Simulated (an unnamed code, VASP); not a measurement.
# GaAs: VASP beside the unnamed code, part 2 of 2

Aim: how closely do two programs agree when they are given the same cell, functional and k mesh? The cell is taken from a series of runs on this material, whose earlier steps may have relaxed, scaled, displaced or heated it; both programs get it as it stands.

VASP 6.6.1 and the unnamed code.

So far: The starting structure; VASP: zone-centre phonons, PBE.

## Step 3: unnamed code: zone-centre phonons, PBE

Level of this step: the unnamed code beside VASP: Kohn-Sham DFT, plane waves, PBE (unnamed code).

The unnamed code runs on its PAW soft_1 files.

The same cell, functional, mesh and smearing now go to the unnamed code, which takes its cutoff from its data sets.

The input, input.yaml:

```yaml
crystal:
  lattice:
    - [0.0434072568, 2.915728339, 2.8369898459]
    - [2.915728339, 0.0434072568, 2.8369898459]
    - [2.9591355958, 2.9591355958, 0.0]
  atoms:
    - { symbol: Ga, position: [-0.0018415022, -0.0018415022, 0.0018415022] }
    - { symbol: As, position: [0.7518415022, 0.7518415022, 0.7481584978] }
kpoints:
  mp_grid: { grid: [12, 12, 12] }
hamiltonian:
  xc: pbe
  pseudopotentials: { kind: paw, paw: { folder: soft_1 } }
scf:
  occupations: { method: gaussian, width: 0.02 }
output:
  eigenvalues: true
phonons:
  method: dfpt
```

The run is started by

```
$ dft run input.yaml --threads 4 --pin off --max-ram 10240MiB --backend cpu --events-out ev --progress --plain --runs-dir out
```

Numbers of over 12 decimals in the logs are rounded to 6 here.

The log of the run:

```text
zone centre: on kpoints.mp_grid the ground state, and the responses unless they are solved on pairs of k-points, stand on 476 of the mesh's 1728 k-points, reduced under 2 symmetry operations, with k and −k counted as one. Each operation leaves every solved displacement unchanged or reverses it
Engine: dft, aarch64-unknown-linux-gnu
Pseudopotentials: kind: paw
Pseudopotential: Ga, paw, valence charge 13, recommended cutoff 420 eV (normal), soft_1/Ga.paw
Pseudopotential: As, paw, valence charge 15, recommended cutoff 420 eV (normal), soft_1/As.paw
Functional definition: PBE
  parameter kappa = 0.804
  parameter beta = 0.066725
  exchange = pbe_x(kappa = kappa, mu = beta*pi^2/3)
  correlation = pbe_c(beta = beta)
Crystal: 2 atoms, lattice volume = 48.226 Å³
Basis set: ecut = 420 eV, 925 PW (Γ), exchange–correlation on 60×60×60 points (8 copies of the dense FFT grid, shifted against one another)
Bands: 18, of which v1, the nominal top of the filled ones, is band 14 counted from 1 (13 counted from 0)
Symmetry: 4 space group operations
k-points: 476 of 1728 (irreducible under 2 space group operations, time reversal used)
Non-local potential: Ga, projectors of the file, l = 0: 2, l = 1: 2, l = 2: 3, l = 3: 1
Non-local potential: As, projectors of the file, l = 0: 2, l = 1: 2, l = 2: 3, l = 3: 1
PAW form: soft (Blöchl's): semilocal exchange-correlation on the pseudo side does not see the compensation charge
PAW one-centre angular grid: Ga, 590 points (default); XC on 64 Gauss nodes
PAW one-centre angular grid: As, 590 points (default); XC on 64 Gauss nodes
Initial density: superposition of atomic densities (chi_scale 0.1, normalization cell, long waves kept (reshape's long-wave potential 0.00 eV rms))
Initial wavefunctions: pseudopotential atomic-orbital guess
Functional: x = pbe(κ = 0.804, μ = 0.219515), c = pbe(β = 0.066725)
SCF iter   1: F=—  HF=-8639.941834 eV  |F-HF|=—  |Δ(HF+E_count)|=         —  Δρ=4.15e-2  dr2=4.54e-1  ethr=3.10e-3  ⟨swp⟩=6.0  Hψ=40218  notcnv=0
preconditioner: auto → none  [insulator: Δε(μ)=0.109 eV  Ē_g=15.429 eV  σ=0.020 eV  W_gap=1.00  n_scr=14 (ndim 8)  ℏωp=22.7 eV  f_vac=0.007  D(μ)=0.00/eV (n_scr^D=0)  ε∞_Penn≈3.2]
SCF iter   2: F=—  HF=-8639.873982 eV  |F-HF|=—  |Δ(HF+E_count)|=   6.79e-2  Δρ=1.76e-2  dr2=8.42e-2  ethr=1.62e-3  ⟨swp⟩=2.0  Hψ=14279  notcnv=0
SCF iter   3: F=—  HF=-8639.869442 eV  |F-HF|=—  |Δ(HF+E_count)|=   4.54e-3  Δρ=6.11e-3  dr2=1.19e-2  ethr=3.01e-4  ⟨swp⟩=2.0  Hψ=14760  notcnv=0
SCF iter   4: F=—  HF=-8639.860111 eV  |F-HF|=—  |Δ(HF+E_count)|=   9.33e-3  Δρ=8.49e-4  dr2=1.20e-4  ethr=4.24e-5  ⟨swp⟩=3.0  Hψ=15806  notcnv=0
SCF iter   5: F=—  HF=-8639.860194 eV  |F-HF|=—  |Δ(HF+E_count)|=   8.35e-5  Δρ=2.38e-4  dr2=1.94e-5  ethr=4.27e-7  ⟨swp⟩=2.0  Hψ=15232  notcnv=0
SCF iter   6: F=—  HF=-8639.860197 eV  |F-HF|=—  |Δ(HF+E_count)|=   2.91e-6  Δρ=6.41e-5  dr2=1.30e-6  ethr=6.93e-8  ⟨swp⟩=2.0  Hψ=15232  notcnv=0
SCF iter   7: F=—  HF=-8639.860198 eV  |F-HF|=—  |Δ(HF+E_count)|=   6.43e-7  Δρ=1.07e-5  dr2=4.13e-8  ethr=4.64e-9  ⟨swp⟩=2.0  Hψ=15232  notcnv=0
SCF iter   8: F=—  HF=-8639.860198 eV  |F-HF|=—  |Δ(HF+E_count)|=   6.67e-8  Δρ=2.13e-6  dr2=1.66e-9  ethr=1.48e-10  ⟨swp⟩=2.0  Hψ=15233  notcnv=0
SCF iter   9: F=—  HF=-8639.860198 eV  |F-HF|=—  |Δ(HF+E_count)|=   1.33e-9  Δρ=5.59e-7  dr2=1.30e-10  ethr=5.94e-12  ⟨swp⟩=2.0  Hψ=15232  notcnv=0
SCF iter  10: F=-8639.860198 eV  HF=-8639.860198 eV  |F-HF|=3.64e-12  |Δ(HF+E_count)|=  4.69e-10  Δρ=1.07e-7  dr2=8.20e-12  ethr=1.00e-12  ⟨swp⟩=4.0  Hψ=40926  notcnv=0
SCF 1 converged in 10 iterations: F = -8639.860198 eV  dr2 = 8.20e-12
  greatest PAW one-centre occupation: 0.999 electrons in one spin orbital (limit 2), on the As atom at site 1 (counted from 0), in its partial waves of l = 2
DFPT response loops at Γ: preconditioner auto → Kerker (q_TF=auto, 2.492 Å⁻¹) (partly filled bands, converged f_vac=0.097); β = 1.00, the filter's whole step (`scf.mixing.beta` (0.50) is not read by the response loops under this deck's `scf.mixing.preconditioner`; to damp them name `kerker` or `kerker_dos`, under which they read `scf.mixing.beta`, and type it under 1.00, their step now; both keys bind the ground state too); Broyden in place of MSR1
SCF converged after 10 iterations
Free energy (F): -8639.860198 eV
Harris-Foulkes:  -8639.860198 eV  (|F-HF|=3.64e-12)
Internal energy: -8639.860198 eV  (E = F + TS)
E sigma→0 (E₀):  -8639.860198 eV
Entropy (-TS):   -0.000000 eV (-0.000 meV/atom)
Fermi energy:    7.172102 eV
--- Per-component energies (eV) ---
  E_band       = -339.511451
  E_kinetic    = 208.178292
  E_local      = -3751.975990  (includes V_loc(G=0)·N_el)
  E_nonlocal   = -486.568411
  E_hartree    = 2169.205501
  E_xc         = -133.132027
  E_vxc        = -128.912439  (∫ρ·V_xc dr)
  E_paw        = -4004.584304  (= ΣΔE_a)
  E_vpaw       = -518.643671  (= ΣTr[D̂ρ^β])
  E_aug_tail   = -0.000214  (compensation charges beyond the density's cutoff)
  E_ewald      = -2640.983045
  E_smearing   = -0.000000  (= −TS)
  E_closure    = 0.000000  (closes the sum)
  Σ components = -8639.860198   (vs F -8639.860198, Δ=0.00e0)
--- Band table (eV; the first three rows and the last of 476) ---
  k-point 0: bands = [... 10 lower, -5.1929, 6.9518, 7.0561, 7.1266, 7.2176, 10.6876, 10.7786, 10.9844]
  k-point 1: bands = [... 10 lower, -5.1207, 5.7069, 7.0118, 7.0228, 8.1211, 10.7990, 10.9432, 11.1282]
  k-point 2: bands = [... 10 lower, -4.9105, 4.3180, 6.7742, 6.7969, 8.5170, 11.1559, 11.4459, 11.6041]
  k-point 475: bands = [... 10 lower, -2.9158, 0.6700, 4.3734, 4.6745, 8.3816, 8.8083, 16.6891, 16.8310]
--- Phonons (Γ-DFPT): 4 representative perturbations + reference, on 476 of 1728 k-points (Σ response iterations 12) ---
  k mesh reduced under 2 symmetry operations, with k and −k counted as one. Each operation leaves every solved displacement unchanged or reverses it
  ASR residual: 3.108e-5 → 0.000e0 eV/Å²; symmetrization residual: 3.242e-6 eV/Å²
  ASR residual per site (eV/Å²): 1.42e-5 3.11e-5
  Γ frequencies (cm⁻¹): 0.00 0.00 0.00 239.62 246.45 249.65
  non-analytic LO–TO correction: not included (Born effective charges unavailable; polar crystals: no LO–TO splitting at Γ)
```

It took 47 s on 4 threads of Arm Neoverse V2, shared host; peak memory 1.4 GiB.

In the SCF lines HF is the Harris–Foulkes energy and dr2 the Hartree energy of the density residual, in eV; the loop may stop once dr2 is under the threshold and the program's other checks hold. Hψ counts applications of the Hamiltonian.

## Step 4: Differences

Known differences besides the potentials themselves: the data sets hold 28 valence electrons in the unnamed code (on its PAW soft_1 files) and 18 in VASP; the cutoff is 420 eV in the unnamed code and 500 eV in VASP. Total energies have different zeros and are not compared.

The two programs side by side:

```csv
quantity,unnamed code,VASP,difference
optical mode 1 (cm⁻¹),239.6,240.4,-0.34 %
optical mode 2 (cm⁻¹),246.4,247.2,-0.32 %
optical mode 3 (cm⁻¹),249.7,250.3,-0.26 %
```

Modes are paired by rising frequency, not by their patterns, so a pair may set unlike modes beside each other; they are those without the splitting of longitudinal modes.

## Step 5: Outcome

```json
{"r.m.s. difference of the optical zone-centre modes, each program's sorted by frequency (zone-centre phonons, PBE)": "0.76 cm⁻¹"}
```

In words: The r.m.s. difference of the optical zone-centre modes, each program's sorted by frequency is 0.76 cm⁻¹ (zone-centre phonons, PBE). The data sets hold unlike numbers of valence electrons (28 in the unnamed code and 18 in VASP), so part of the differences may come from the potentials. Such differences can come from data sets, numerical settings and the points named under the comparisons, not from the functional's error against experiment.

[Lines on the potential files, build, host, timing and source positions are cut from VASP's logs without a mark.]

[Logs are printed without paths, hosts, clocks, repeated set-up lines and the standing remarks that a program may print on its own settings, such as how far it seeks lower states.]

[Hosts, paths, dates, database ids (printed as entryN), source tags and the programs' standing remarks are cut or masked in the printed files.]

[VASP runs that did not converge can be left out without a line of their own.]
